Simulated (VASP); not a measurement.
YS, 2 atoms in the cell. The structure is cubic, space group Fm-3m (No. 225). The conventional cell has a = 5.432 Å, b = 5.432 Å, c = 5.432 Å, α = 90.00°, β = 90.00°, γ = 90.00°. Y (site symmetry m-3m) is surrounded by 6 S at 2.72 Å. S (site symmetry m-3m) has 6 Y at 2.72 Å as nearest neighbours.  The cell isn't the ideal one: cell and atoms relaxed from 0.97 times the given volume.

```yaml
Program: VASP 6.6.1
Task: relaxation of cell and atoms
Functional: PBE
Potentials_or_basis: VASP PAW PBE potentials, release 64 (Y_sv, S)
Cutoff: 600 eV
k_mesh: 8 × 8 × 8
Occupations: fermi-dirac, width 0.02 eV
Spin: no spin polarisation
Dipole_correction: no
Further_INCAR_settings: ALGO = Fast; EDIFF = 1e-06; IBRION = 2; EDIFFG = -0.005; NSW = 100; ISIF = 3
```

Potentials or basis: VASP PAW PBE potentials, release 64 (Y_sv, S).

Launch:

```console
$ cat potpaw_PBE.64/Y_sv/POTCAR potpaw_PBE.64/S/POTCAR > POTCAR
$ mpirun -np 1 vasp_std > vasp.out
```

Hardware: 1 thread of Intel(R) Xeon(R) 6975P-C (Granite Rapids), with other jobs on the host.

Question: How long does it take, and how much memory?

Answer: It took 81 s on 1 thread of Intel(R) Xeon(R) 6975P-C (Granite Rapids) (shared host), peak memory 0.21 GiB. Counts: scf iterations 94, k points 29, ion steps 17.
